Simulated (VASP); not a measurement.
# ZnO (zincite): formation energy of a vacancy on the O site, part 6 of 8

How easily does a vacancy on the O site form in ZnO (zincite)? The host is relaxed first, then a supercell is run with and without the defect. The start is a cell from a database of measured crystal structures.

VASP 6.6.1, plane waves and PAW; the level of theory is named at each step.

So far. Step 6 (Reference Zn): The run ended after 18 ionic steps, 0.046 eV below its first step, once forces and stress met EDIFFG = -0.02. Step 6 (Reference Zn): Energy at zero smearing: -3.17203 eV.

## 7. The defect cell, charge 0

This step: PBEsol; plane waves and PAW (Zn, O) (VASP 6.6.1).

System of this step: Zn36O35 (zincite). The cell holds 71 atoms: 36 Zn and 35 O. Cell: a = 9.720 Å, b = 9.720 Å, c = 10.441 Å, α = 90.0°, β = 90.0°, γ = 120.0°. It derives from ZnO (zincite). Nearest the centre at fractional (0.111, 0.222, 0.440): Zn19 at 1.97 Å, Zn1 at 1.98 Å, Zn3 at 1.99 Å, Zn13 at 2.00 Å, O54 at 3.18 Å, O67 at 3.20 Å, O42 at 3.20 Å, O44 at 3.20 Å.

Atoms within 3.3 Å of the defect's centre start slightly displaced, with symmetry off, so that a distortion can develop. The atoms relax at the host's fixed cell.

INCAR reads:

```
SYSTEM = Zn36O35
PREC = Normal
ENCUT = 400
EDIFF = 1E-05
NELM = 120
ISMEAR = 0
SIGMA = 0.05
LREAL = Auto
ALGO = Fast
GGA = PS
NBANDS = 376
LORBIT = 11
LWAVE = True
LCHARG = .TRUE.
NCORE = 8
IBRION = 2
NSW = 50
ISIF = 2
EDIFFG = -0.03
POTIM = 0.4
MAXMIX = 40
ISYM = 0
```

POSCAR reads:

```
Zn36O35
1.0
    9.7202283798      0.0000000000      0.0000000000
   -4.8601141899      8.4179647074      0.0000000000
    0.0000000000      0.0000000000     10.4408681818
Zn O
36 35
Direct
    0.2223748700      0.1106403100      0.5016231300
    0.2222222200      0.1111111100      0.9997829900
    0.2279344300      0.4478196600      0.4977609300
    0.2222222200      0.4444444400      0.9997829900
    0.2222222200      0.7777777800      0.4997829900
    0.2222222200      0.7777777800      0.9997829900
    0.5555555600      0.1111111100      0.4997829900
    0.5555555600      0.1111111100      0.9997829900
    0.5555555600      0.4444444400      0.4997829900
    0.5555555600      0.4444444400      0.9997829900
    0.5555555600      0.7777777800      0.4997829900
    0.5555555600      0.7777777800      0.9997829900
    0.8866399900      0.1106491900      0.5020356000
    0.8888888900      0.1111111100      0.9997829900
    0.8888888900      0.4444444400      0.4997829900
    0.8888888900      0.4444444400      0.9997829900
    0.8888888900      0.7777777800      0.4997829900
    0.8888888900      0.7777777800      0.9997829900
    0.1078388500      0.2236303600      0.2510181300
    0.1111493600      0.2180022500      0.7478817000
    0.1111111100      0.5555555600      0.2497829900
    0.1111111100      0.5555555600      0.7497829900
    0.1111111100      0.8888888900      0.2497829900
    0.1111111100      0.8888888900      0.7497829900
    0.4444444400      0.2222222200      0.2497829900
    0.4444444400      0.2222222200      0.7497829900
    0.4444444400      0.5555555600      0.2497829900
    0.4444444400      0.5555555600      0.7497829900
    0.4444444400      0.8888888900      0.2497829900
    0.4444444400      0.8888888900      0.7497829900
    0.7777777800      0.2222222200      0.2497829900
    0.7777777800      0.2222222200      0.7497829900
    0.7777777800      0.5555555600      0.2497829900
    0.7777777800      0.5555555600      0.7497829900
    0.7777777800      0.8888888900      0.2497829900
    0.7777777800      0.8888888900      0.7497829900
    0.1111111100      0.2222222200      0.9397220100
    0.1113134900      0.5552857700      0.4403027500
    0.1111111100      0.5555555600      0.9397220100
    0.1148555400      0.8918957900      0.4430690400
    0.1111111100      0.8888888900      0.9397220100
    0.4398002900      0.2217409500      0.4375109500
    0.4444444400      0.2222222200      0.9397220100
    0.4394075800      0.5518385000      0.4404932600
    0.4444444400      0.5555555600      0.9397220100
    0.4444444400      0.8888888900      0.4397220100
    0.4444444400      0.8888888900      0.9397220100
    0.7797471700      0.2235452100      0.4408218000
    0.7777777800      0.2222222200      0.9397220100
    0.7777777800      0.5555555600      0.4397220100
    0.7777777800      0.5555555600      0.9397220100
    0.7761812700      0.8888477900      0.4354540500
    0.7777777800      0.8888888900      0.9397220100
    0.2157346500      0.1129395300      0.1888669600
    0.2201656300      0.1102695000      0.6949413400
    0.2222228700      0.4447531400      0.1854491700
    0.2289413600      0.4477141900      0.6927876600
    0.2222222200      0.7777777800      0.1897220100
    0.2222222200      0.7777777800      0.6897220100
    0.5555555600      0.1111111100      0.1897220100
    0.5555555600      0.1111111100      0.6897220100
    0.5555555600      0.4444444400      0.1897220100
    0.5555555600      0.4444444400      0.6897220100
    0.5555555600      0.7777777800      0.1897220100
    0.5555555600      0.7777777800      0.6897220100
    0.8916749800      0.1065400000      0.1880392300
    0.8884751200      0.1132007000      0.6878154600
    0.8888888900      0.4444444400      0.1897220100
    0.8888888900      0.4444444400      0.6897220100
    0.8888888900      0.7777777800      0.1897220100
    0.8888888900      0.7777777800      0.6897220100
```

KPOINTS reads:

```
Automatic mesh
0
Gamma
2 2 1
0 0 0
```

Potentials, in the order of the species: Zn and O (PBE family, release 64).

Run with:

```sh
$ mpirun -np 8 vasp_std
```

Output:

```text
[banner, memory and clock lines left out]
running    8 mpi-ranks, on    1 nodes
 distrk:  each k-point on    8 cores,    1 groups
 distr:  one band on    8 cores,    1 groups

 POSCAR found type information on POSCAR ZnO
 POSCAR found :  2 types and      71 ions
 [... a notice as in an earlier step ...]

 [... a notice as in an earlier step ...]

 LDA part: xc-table for (Slater+PW92), standard interpolation
 POSCAR, INCAR and KPOINTS ok, starting setup
 FFT: planning ... GRIDC
 FFT: planning ... GRID_SOFT
 FFT: planning ... GRID
 WAVECAR not read
 entering main loop
       N       E                     dE             d eps       ncg     rms          rms(c)
DAV:   1     0.819165869381E+04    0.81917E+04   -0.23370E+05  3008   0.210E+03
DAV:   2     0.158978100084E+04   -0.66019E+04   -0.63160E+04  3008   0.592E+02
DAV:   3    -0.160466925243E+03   -0.17502E+04   -0.16673E+04  3088   0.254E+02
DAV:   4    -0.382261912542E+03   -0.22179E+03   -0.21801E+03  3360   0.958E+01
DAV:   5    -0.389285366986E+03   -0.70235E+01   -0.69714E+01  3296   0.176E+01    0.585E+01
RMM:   6    -0.339974354776E+03    0.49311E+02   -0.19060E+02  3008   0.220E+01    0.448E+01
RMM:   7    -0.340930226013E+03   -0.95587E+00   -0.30763E+01  3008   0.126E+01    0.182E+01
RMM:   8    -0.340402585614E+03    0.52764E+00   -0.54036E+00  3017   0.508E+00    0.121E+01
RMM:   9    -0.340353439036E+03    0.49147E-01   -0.18953E+00  3008   0.358E+00    0.168E+00
RMM:  10    -0.340324815938E+03    0.28623E-01   -0.70402E-01  3112   0.108E+00    0.685E-01
RMM:  11    -0.340329066645E+03   -0.42507E-02   -0.76507E-02  3038   0.528E-01    0.293E-01
RMM:  12    -0.340338071752E+03   -0.90051E-02   -0.29451E-02  3008   0.272E-01    0.442E-01
RMM:  13    -0.340332103404E+03    0.59683E-02   -0.17613E-02  3008   0.218E-01    0.113E-01
RMM:  14    -0.340332424344E+03   -0.32094E-03   -0.73858E-03  3029   0.113E-01    0.105E-01
RMM:  15    -0.340332552106E+03   -0.12776E-03   -0.13864E-03  3076   0.635E-02    0.763E-02
RMM:  16    -0.340332449202E+03    0.10290E-03   -0.39418E-04  2776   0.326E-02    0.386E-02
RMM:  17    -0.340332458226E+03   -0.90241E-05   -0.10884E-04  2391   0.162E-02    0.748E-03
RMM:  18    -0.340332460431E+03   -0.22053E-05   -0.14104E-05  1844   0.510E-03
   1 F= -.34033246E+03 E0= -.34033246E+03  d E =-.340332E+03
 curvature:   0.00 expect dE= 0.000E+00 dE for cont linesearch  0.000E+00
 trial: gam= 0.00000 g(F)=  0.391E+00 g(S)=  0.000E+00 ort = 0.000E+00 (trialstep = 0.100E+01)
 search vector abs. value=  0.391E+00
 bond charge predicted
       N       E                     dE             d eps       ncg     rms          rms(c)
DAV:   1    -0.340375508370E+03   -0.43050E-01   -0.80446E+01  3232   0.174E+01    0.193E+00
RMM:   2    -0.340719699333E+03   -0.34419E+00   -0.27830E+00  3008   0.345E+00    0.257E+00
RMM:   3    -0.340617662948E+03    0.10204E+00   -0.35306E-01  3008   0.147E+00    0.196E+00
RMM:   4    -0.340586990656E+03    0.30672E-01   -0.25240E-01  3008   0.811E-01    0.831E-01
RMM:   5    -0.340586153699E+03    0.83696E-03   -0.19166E-02  3109   0.318E-01    0.592E-01
RMM:   6    -0.340586094048E+03    0.59651E-04   -0.40161E-03  3011   0.116E-01    0.498E-01
RMM:   7    -0.340586058040E+03    0.36008E-04   -0.22210E-03  3050   0.729E-02    0.404E-01
RMM:   8    -0.340585872835E+03    0.18520E-03   -0.42503E-04  3027   0.461E-02    0.303E-01
RMM:   9    -0.340585695589E+03    0.17725E-03   -0.26179E-04  3075   0.374E-02    0.226E-01
RMM:  10    -0.340585622480E+03    0.73109E-04   -0.64807E-05  2815   0.178E-02    0.183E-01
RMM:  11    -0.340585542300E+03    0.80179E-04   -0.14194E-04  2870   0.313E-02    0.979E-02
RMM:  12    -0.340585517052E+03    0.25248E-04   -0.66756E-05  2862   0.182E-02    0.465E-02
RMM:  13    -0.340585511898E+03    0.51539E-05   -0.54681E-05  2556   0.137E-02
   2 F= -.34058551E+03 E0= -.34058551E+03  d E =-.253051E+00
[... from here on, the cycles between the ionic steps are left out ...]
   3 F= -.34061624E+03 E0= -.34061624E+03  d E =-.283779E+00
   4 F= -.34067186E+03 E0= -.34067186E+03  d E =-.556166E-01
   5 F= -.34073257E+03 E0= -.34073257E+03  d E =-.116327E+00
   6 F= -.34077106E+03 E0= -.34077106E+03  d E =-.384885E-01
   7 F= -.34082558E+03 E0= -.34082558E+03  d E =-.930084E-01
   8 F= -.34084497E+03 E0= -.34084497E+03  d E =-.193956E-01
   9 F= -.34085520E+03 E0= -.34085520E+03  d E =-.296211E-01
  10 F= -.34086068E+03 E0= -.34086068E+03  d E =-.548539E-02
  11 F= -.34086304E+03 E0= -.34086304E+03  d E =-.784643E-02
  12 F= -.34086314E+03 E0= -.34086314E+03  d E =-.794305E-02
  13 F= -.34086695E+03 E0= -.34086695E+03  d E =-.381287E-02
  14 F= -.34086886E+03 E0= -.34086886E+03  d E =-.572468E-02
  15 F= -.34087183E+03 E0= -.34087183E+03  d E =-.296487E-02
  16 F= -.34087244E+03 E0= -.34087244E+03  d E =-.357682E-02
 curvature:  -3.30 expect dE=-0.283E-02 dE for cont linesearch -0.106E-04
 trial: gam= 0.19134 g(F)=  0.858E-03 g(S)=  0.000E+00 ort = 0.130E-03 (trialstep = 0.208E+01)
 search vector abs. value=  0.110E-02
 bond charge predicted
       N       E                     dE             d eps       ncg     rms          rms(c)
DAV:   1    -0.340871749845E+03    0.69758E-03   -0.94819E-01  3080   0.192E+00    0.381E-01
RMM:   2    -0.340874054778E+03   -0.23049E-02   -0.17720E-02  3008   0.296E-01    0.485E-01
RMM:   3    -0.340874294981E+03   -0.24020E-03   -0.24744E-03  3008   0.115E-01    0.475E-01
RMM:   4    -0.340874803272E+03   -0.50829E-03   -0.38285E-04  3010   0.458E-02    0.539E-01
RMM:   5    -0.340875800131E+03   -0.99686E-03   -0.35386E-04  3031   0.356E-02    0.649E-01
RMM:   6    -0.340875857541E+03   -0.57410E-04   -0.58817E-05  2399   0.168E-02    0.655E-01
RMM:   7    -0.340875876100E+03   -0.18559E-04   -0.14100E-05  1747   0.900E-03    0.658E-01
RMM:   8    -0.340875998467E+03   -0.12237E-03   -0.74600E-06  1724   0.550E-03    0.671E-01
RMM:   9    -0.340876063734E+03   -0.65266E-04   -0.29885E-06  1719   0.392E-03    0.677E-01
RMM:  10    -0.340876090130E+03   -0.26397E-04   -0.11162E-06  1432   0.216E-03    0.680E-01
RMM:  11    -0.340876117581E+03   -0.27451E-04   -0.37517E-07  1006   0.159E-03    0.683E-01
RMM:  12    -0.340872808033E+03    0.33095E-02   -0.55609E-03  5553   0.145E-01    0.729E-02
RMM:  13    -0.340872811757E+03   -0.37236E-05   -0.35106E-04  3743   0.325E-02    0.730E-02
RMM:  14    -0.340872798152E+03    0.13605E-04   -0.34086E-05  1975   0.145E-02    0.600E-02
RMM:  15    -0.340872782878E+03    0.15274E-04   -0.22894E-05  1824   0.916E-03    0.369E-02
RMM:  16    -0.340872778184E+03    0.46939E-05   -0.57249E-06  1724   0.492E-03
  17 F= -.34087278E+03 E0= -.34087278E+03  d E =-.336926E-03
 trial-energy change:   -0.000337  1 .order   -0.000988   -0.001837   -0.000139
 step:   2.2503(harm=  2.2503)  dis= 0.00411  next Energy=  -340.873435 (dE=-0.994E-03)
 reached required accuracy - stopping structural energy minimisation
 writing wavefunctions
```

The job ended after 20 min (8 MPI ranks of AMD EPYC 7R43, shared host; peak memory 1.5 GiB; 2.7 h of CPU time).

Parts of OUTCAR (step 7):

```text
   k-points           NKPTS =      4   k-points in BZ     NKDIM =      4   number of bands    NBANDS=    376

   NELECT =     642.0000    total number of electrons

 E-fermi :   1.3218

 k-point     1 :       0.0000    0.0000    0.0000
  band No.  band energies     occupation
    ...
    317       0.6142      2.00000
    318       0.6150      2.00000
    319       0.8604      2.00000
    320       0.9668      2.00000
    321       0.9676      2.00000
    322       2.3144      0.00000
    323       4.0237      0.00000
    324       4.4364      0.00000
    325       4.4378      0.00000
    326       4.5341      0.00000
    ...

  Total      -32.6195032    -32.8039881    -33.6629026     -0.1642579     -0.0048259      0.0115939
  in kB      -61.1741217    -61.5201018    -63.1308972     -0.3080468     -0.0090505      0.0217431
  external PRESSURE =     -61.9417069 kB  Pullay stress =       0.0000000 kB

 POSITION                                       TOTAL-FORCE (eV/Angst)
 -----------------------------------------------------------------------------------
      1.46568      1.02381      5.14545         0.007003     -0.003186      0.004186
      1.60552      0.94312      0.04786         0.003661     -0.001393      0.004776
     -0.00050      3.56520      5.14358        -0.006352      0.002376      0.006416
     -0.00031      3.72700      0.04607         0.000581      0.000458      0.005625
     -1.62199      6.54632      5.21365         0.005249      0.000218     -0.003537
     -1.62465      6.54504     10.42905        -0.005372      0.002189      0.002337
      4.85893      0.93800      5.21399         0.003956     -0.010842     -0.006376
      4.85930      0.94041     10.42954        -0.005396      0.004012     -0.000532
      3.23484      3.73768      5.22432         0.005594      0.003496     -0.005805
      3.23406      3.73771     10.42821         0.002992     -0.003092     -0.007026
      1.62270      6.54556      5.21374        -0.010400      0.007419     -0.006251
      1.62507      6.54405     10.42757         0.002198      0.000639      0.002865
      8.25301      1.02438      5.14362        -0.007852      0.001976      0.002721
      8.11185      0.94252      0.04590         0.000047      0.001296      0.010407
      6.48346      3.73875      5.22461         0.006817     -0.001481     -0.001555
      6.48666      3.73801     10.42752        -0.005135      0.002346     -0.004350
      4.85994      6.55442      5.22420         0.002237     -0.009702     -0.010386
      4.85999      6.55415     10.42802         0.001327     -0.001711     -0.000991
     -0.00384      1.87240      2.86199         0.007336     -0.011441      0.005833
     -0.00075      1.87058      7.85293         0.002272      0.003557      0.003789
     -1.62323      4.67244      2.61694        -0.006912      0.009661     -0.001162
     -1.59997      4.66764      7.80890        -0.010569      0.000102      0.004849
     -3.24582      7.48368      2.61805        -0.005391     -0.003939     -0.007291
     -3.23931      7.50375      7.80986         0.009483     -0.005881      0.009134
[...]
-----------------------------------------------------------------------------------
    total drift:                               -0.011056      0.000833      0.051084

  FREE ENERGIE OF THE ION-ELECTRON SYSTEM (eV)
  ---------------------------------------------------
  free  energy   TOTEN  =      -340.8727781842 eV

  energy  without entropy=     -340.8727781842  energy(sigma->0) =     -340.87277818

[... 4 parts as in an earlier step ...]

[... 8 further parts left out ...]
```

Relaxation path:

| step | energy less that of the first step (eV) | largest force (eV/Å) |
| --- | --- | --- |
| 1 | 0.0000 | 1.2828 |
| 2 | -0.2531 | 0.5377 |
| 3 | -0.2838 | 0.4992 |
| 4 | -0.3394 | 0.4267 |
| 5 | -0.4001 | 0.3344 |
| 6 | -0.4386 | 0.2948 |
| 7 | -0.4931 | 0.2105 |
| 8 | -0.5125 | 0.1283 |
| 9 | -0.5227 | 0.0992 |
| 10 | -0.5282 | 0.0928 |
| 11 | -0.5306 | 0.0945 |
| 12 | -0.5307 | 0.0970 |
| 13 | -0.5345 | 0.0894 |
| 14 | -0.5364 | 0.0670 |
| 15 | -0.5394 | 0.0331 |
| 16 | -0.5400 | 0.0378 |
| 17 | -0.5403 | 0.0202 |

The atoms that moved most (Å):

| atom | dx | dy | dz | length |
| --- | --- | --- | --- | --- |
| Zn19 | 0.035 | -0.010 | 0.241 | 0.244 |
| Zn13 | 0.172 | 0.093 | -0.098 | 0.219 |
| Zn3 | -0.040 | -0.205 | -0.053 | 0.215 |
| Zn1 | -0.158 | 0.092 | -0.092 | 0.205 |
| O57 | -0.049 | -0.057 | -0.101 | 0.126 |
| O55 | -0.009 | 0.022 | -0.121 | 0.124 |
| O56 | 0.000 | -0.052 | 0.099 | 0.111 |
| O66 | -0.008 | 0.063 | 0.071 | 0.096 |

Numbers from this step:

```
electronic cycles   : 156
electrons           : 642
free energy (TOTEN) : -340.8728 eV
Fermi energy        : 1.322 eV
```

Valence density in the ac plane at fractional y = 0.222, through the centre, with atoms of Zn and O within 0.45 Å of it. It is the smooth field of the valence electrons, not physical close to the nuclei.

Ten steps, logarithmic in the rise over the least value, from '0' (0 e/Å³) to '9' (16 e/Å³), each cell a mean:
```
235776421112367764212123577642111
136786421112367864211113678642111
123554210001245542100002355421000
012332100000123321000001233210000
125786310001257763100012577631000
137998521111379984211113799852111
236887422222368873222222689742222
212342122221124431122211244322222
100000011111000100111110001001111
000000001100000000001000000000011
110000111110011110111110111100111
211001123321234432122212345422233
211111122222367763212123577642222
111111111112367763211013577642111
011111100001245542100002355431000
114564210000123321000001233310000
137997410001257763100012577631000
237998421112379985211113799852111
224665222222368874222223688742222
111121112221124432122211244321222
000000001110000000111110000000111
000000000100000000001000000000010
111111111111111111111110111111111
123443222221234432122212344322222
```
Columns run along a (9.7 Å), rows up along c (10.4 Å). Atoms in or near the plane, at fractional coordinates: Zn at (0.11, 0.27), Zn at (0.11, 0.75), Zn at (0.44, 0.25), Zn at (0.44, 0.75), Zn at (0.78, 0.25), Zn at (0.78, 0.75), O at (0.11, 0.94), O at (0.44, 0.44), O at (0.44, 0.94), O at (0.78, 0.44), O at (0.78, 0.94).

The run ended after 17 ionic steps, 0.540 eV below its first step, once the forces on the free atoms met EDIFFG = -0.03.

The 4 first neighbours (Zn) lie 1.98 Å from the site in the perfect crystal and 1.77 Å on average after the relaxation (-10.5 %).

(Part 6 of 8 ends here.)

[Lines on the potential files, build, host, timing and source positions are cut from VASP's logs without a mark.]

[Logs are printed without paths, hosts, clocks, repeated set-up lines and the standing remarks that a program may print on its own settings, such as how far it seeks lower states.]

[Hosts, paths, dates, database ids (printed as entryN), source tags and the programs' standing remarks are cut or masked in the printed files.]

[In band tables of VASP the shares of atoms and orbitals are scaled to a sum of 1 inside the atoms' spheres.]

[Runs that stopped without an error message from VASP are left out.]
